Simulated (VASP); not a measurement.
# AlIr (Pm-3m) in VASP: single point with PBEsol

Aim: the single point of AlIr with PBEsol.

Everything below comes from runs of VASP 6.6.1. Logs are shortened: lines on timing, memory, paths and dates and some standing lists are left out, and cuts for length are marked.

## (1) The cell of the first run

Symmetry: Pm-3m, No. 221, cubic system. The conventional cell has a = 2.995 Å, b = 2.995 Å, c = 2.995 Å, α = 90.00°, β = 90.00°, γ = 90.00°. Within 3.4 Å of Al (site symmetry m-3m) lie 8 Ir at 2.59 Å and 6 Al at 2.99 Å. Ir (site symmetry m-3m) has 8 Al at 2.59 Å and 6 Ir at 2.99 Å within 3.4 Å.

## (2) Single point, PBEsol

Input file INCAR:

```
  ALGO = Normal
  EDIFF = 1E-6
  ENCUT = 500
  GGA = PS
  GGA_COMPAT = False
  ISIF = 2
  ISMEAR = 0
  LASPH = True
  LCHARG = True
  LELF = True
  LREAL = False
  LVHAR = True
  LWAVE = False
  NBANDS = 13
  NELM = 120
  PREC = Accurate
  SIGMA = 0.1
```

Input file KPOINTS:

```
k-points
0
Gamma
  6 6 6
```

Input file POSCAR:

```
AlIr
1.0
    2.9945548500      0.0000000000      0.0000000000
    0.0000000000      2.9945548500      0.0000000000
    0.0000000000      0.0000000000      2.9945548500
Al Ir
1 1
Direct
    0.0000000000      0.0000000000      0.0000000000
    0.5000000000      0.5000000000      0.5000000000
```

Potentials or basis: VASP PAW PBE potentials, release 64 (Al, Ir).

The run is started by

```sh
$ cat potpaw_PBE.64/Al/POTCAR potpaw_PBE.64/Ir/POTCAR > POTCAR
$ mpirun -np 1 vasp_std > vasp.out
```

OUTCAR:

```text
EDIFF = 1E-6
   ENCUT = 500
   GGA = PS
   ISIF = 2
   ISMEAR = 0
   LASPH = True
   LREAL = False
   NELM = 120
   PREC = Accurate

 ion  position               nearest neighbor table
   1  0.000  0.000  0.000-   2 2.59   2 2.59   2 2.59   2 2.59   2 2.59   2 2.59   2 2.59   2 2.59

   2  0.500  0.500  0.500-   1 2.59   1 2.59   1 2.59   1 2.59   1 2.59   1 2.59   1 2.59   1 2.59

  LATTYP: Found a simple cubic cell.
 ALAT       =     2.9945548500

  Lattice vectors:

 A1 = (   2.9945548500,   0.0000000000,   0.0000000000)
 A2 = (   0.0000000000,   2.9945548500,   0.0000000000)
 A3 = (   0.0000000000,   0.0000000000,   2.9945548500)

Analysis of symmetry for initial positions (statically):
=====================================================================
 Subroutine PRICEL returns:
 Original cell was already a primitive cell.

 Routine SETGRP: Setting up the symmetry group for a
 simple cubic supercell.

 Subroutine GETGRP returns: Found 48 space group operations
 (whereof 48 operations were pure point group operations)
 out of a pool of 48 trial point group operations.

The static configuration has the point symmetry O_h .

Analysis of symmetry for dynamics (positions and initial velocities):
=====================================================================
 Subroutine PRICEL returns:
 Original cell was already a primitive cell.

 Routine SETGRP: Setting up the symmetry group for a
 simple cubic supercell.

 Subroutine GETGRP returns: Found 48 space group operations
 (whereof 48 operations were pure point group operations)
 out of a pool of 48 trial point group operations.

The dynamic configuration has the point symmetry O_h .

 Subroutine INISYM returns: Found 48 space group operations
 (whereof 48 operations are pure point group operations),
 and found     1 'primitive' translations

----------------------------------------------------------------------------------------

                                     Primitive cell

  volume of cell :      26.8532

  direct lattice vectors                    reciprocal lattice vectors
     2.994554850  0.000000000  0.000000000     0.333939450  0.000000000  0.000000000
     0.000000000  2.994554850  0.000000000     0.000000000  0.333939450  0.000000000
     0.000000000  0.000000000  2.994554850     0.000000000  0.000000000  0.333939450

  length of vectors
     2.994554850  2.994554850  2.994554850     0.333939450  0.333939450  0.333939450

  position of ions in fractional coordinates (direct lattice)
     0.000000000  0.000000000  0.000000000
     0.500000000  0.500000000  0.500000000

  ion indices of the primitive-cell ions
[... 82 lines left out ...]
   NUPDOWN=      -1.0000    fix difference up-down
   EMIN   =  10.00;   EMAX   =-10.00  energy-range for DOS
   EFERMI =   0.00;   METHOD = LEGACY
   ISMEAR =     0;   SIGMA  =   0.10  broadening in eV -4-tet -1-fermi 0-gaus
   EFERMI_NEDOS =   21; number of points for ismear=-14 and -15
   IALGO  =     38    algorithm
   IMIX   =      4    mixing-type and parameters
     AMIX     =   0.40;   BMIX     =  1.00
     AMIX_MAG =   1.60;   BMIX_MAG =  1.00
  volume/ion in A,a.u.               =      13.43        90.61
  Fermi-wavevector in a.u.,A,eV,Ry     =   1.251612  2.365203 21.313962  1.566532
  Thomas-Fermi vector in A             =   2.385551
   LORBIT       =      0    0 simple, 1 ext, 2 COOP (PROOUT), +10 PAW based schemes
   GGA     = PS    functional components
   LHFCALC =     F    Hartree Fock is set to
   AEXX    =    0.0000 exact exchange contribution
   IVDW    =     0    specifies the selected vdW correction
   LEPSILON=     F    determine dielectric tensor
   LRPA    =     F    only Hartree local field effects (RPA)
 non-spin polarized calculation
 Gauss-broadening in eV      SIGMA  =   0.10
  energy-cutoff  :      500.00
  volume of cell :       26.85
 maximum number of plane-waves:       696
 NGX is ok and might be reduce to    24
   NGX = 11   NGY = 11   NGZ = 11

 number of electron      12.0000000 magnetization

 Free energy of the ion-electron system (eV)
  ---------------------------------------------------
  ext. energy  EPLUGINS =         0.00000000
  ---------------------------------------------------
  free energy    TOTEN  =       -15.74663859 eV

  energy without entropy =      -15.74002826  energy(sigma->0) =      -15.74333342

 E-fermi :  10.8651     XC(G=0): -12.7272

 val. band max:       10.6284391680   @ k =   0.5000   0.5000   0.5000
 cond. band min:      10.8809276140   @ k =   0.5000   0.3333   0.0000
 fundamental gap:      0.2524884460
 Fermi energy:        10.8650614662

 k-point     1 :       0.0000    0.0000    0.0000
  band No.  band energies     occupation
      1      -1.5517      2.00000
      2       4.9034      2.00000
      3       4.9034      2.00000
      4       8.9815      2.00000
      5       8.9815      2.00000
      6       8.9815      2.00000
      7      15.0109      0.00000
      8      15.0109      0.00000
      9      15.0109      0.00000
     10      20.6298      0.00000
     11      20.6298      0.00000
     12      22.2707      0.00000
     13      29.1447      0.00000
[... 290 lines left out ...]
  band No.  band energies     occupation
      1       3.9867      2.00000
      2       3.9867      2.00000
      3       3.9867      2.00000
      4      10.6284      1.99918
      5      10.6284      1.99918
      6      11.8121      0.00000
      7      12.7329      0.00000
      8      12.7329      0.00000
      9      12.7329      0.00000
     10      17.2276      0.00000
     11      18.4070      0.00000
     12      18.4070      0.00000
     13      18.4070      0.00000

------------------------ aborting loop because EDIFF is reached ----------------------------------------

  FORCE on cell =-STRESS in cart. coord.  units (eV):
  Direction    XX          YY          ZZ          XY          YZ          ZX
  --------------------------------------------------------------------------------------
  -------------------------------------------------------------------------------------
  Total       -0.0161767     -0.0161767     -0.0161767     -0.0000000     -0.0000000      0.0000000
  in kB       -0.9651721     -0.9651721     -0.9651721     -0.0000000     -0.0000000      0.0000000
  external PRESSURE =      -0.9651721 kB  Pullay stress =       0.0000000 kB

 VOLUME and BASIS-vectors are now :
 -----------------------------------------------------------------------------
  energy-cutoff  :      500.00
  volume of cell :       26.85
      direct lattice vectors                 reciprocal lattice vectors
     2.994554850  0.000000000  0.000000000     0.333939450  0.000000000  0.000000000
     0.000000000  2.994554850  0.000000000     0.000000000  0.333939450  0.000000000
     0.000000000  0.000000000  2.994554850     0.000000000  0.000000000  0.333939450

 POSITION                                       TOTAL-FORCE (eV/Angst)
 -----------------------------------------------------------------------------------
      0.00000      0.00000      0.00000         0.000000      0.000000      0.000000
      1.49728      1.49728      1.49728         0.000000      0.000000      0.000000
 -----------------------------------------------------------------------------------
    total drift:                                0.000000     -0.000000     -0.000000

  FREE ENERGIE OF THE ION-ELECTRON SYSTEM (eV)
  ---------------------------------------------------
  free  energy   TOTEN  =       -15.7466385924 eV

  energy  without entropy=      -15.7400282550  energy(sigma->0) =      -15.74333342
```

OSZICAR:

```text
N       E                     dE             d eps       ncg     rms          rms(c)
DAV:   1     0.591913254096E+02    0.59191E+02   -0.50169E+03   520   0.789E+02
DAV:   2    -0.140844782902E+02   -0.73276E+02   -0.64332E+02   540   0.196E+02
DAV:   3    -0.164702487266E+02   -0.23858E+01   -0.23628E+01   675   0.390E+01
DAV:   4    -0.165017128153E+02   -0.31464E-01   -0.31451E-01   583   0.439E+00
DAV:   5    -0.165026493891E+02   -0.93657E-03   -0.93655E-03   673   0.793E-01    0.141E+01
DAV:   6    -0.158373112955E+02    0.66534E+00   -0.29979E+00   605   0.171E+01    0.294E+00
DAV:   7    -0.157745006992E+02    0.62811E-01   -0.13255E-01   590   0.372E+00    0.222E+00
DAV:   8    -0.157472972389E+02    0.27203E-01   -0.16469E-02   595   0.112E+00    0.264E-01
DAV:   9    -0.157466416803E+02    0.65556E-03   -0.60817E-04   635   0.178E-01    0.120E-01
DAV:  10    -0.157466383738E+02    0.33065E-05   -0.27005E-05   647   0.383E-02    0.797E-03
DAV:  11    -0.157466385924E+02   -0.21860E-06   -0.56554E-07   406   0.589E-03
   1 F= -.15746639E+02 E0= -.15743333E+02  d E =-.661034E-02
```

stdout:

```text
POSCAR found type information on POSCAR AlIr
 POSCAR found :  2 types and       2 ions
 scaLAPACK will be used
 -----------------------------------------------------------------------------
|                                                                             |
|                                                                             |
|     You enforced a specific xc type in the INCAR file but a different       |
|     I HOPE YOU KNOW WHAT YOU ARE DOING!                                     |
|                                                                             |
 -----------------------------------------------------------------------------

 LDA part: xc-table for (Slater+PW92), standard interpolation
 POSCAR, INCAR and KPOINTS ok, starting setup
 FFT: planning ... GRIDC
 FFT: planning ... GRID_SOFT
 FFT: planning ... GRID
 WAVECAR not read
 entering main loop
```

Run time: 2.6 s. Hardware: 1 thread of Intel Xeon 6975P-C (Granite Rapids), shared host; peak memory 0.14 GiB.

What came out:

- Free energy: -15.7466 eV
- Pressure: -0.1 GPa
- Band gap on the k mesh: zero (band 6 reaches 11.81 eV, above the bottom of band 7 at 10.52 eV)

Caveat: the PAW data sets were made with another functional, which shifts forces and pressure a little; spin-orbit coupling is left out, which moves the levels of the heavy elements.
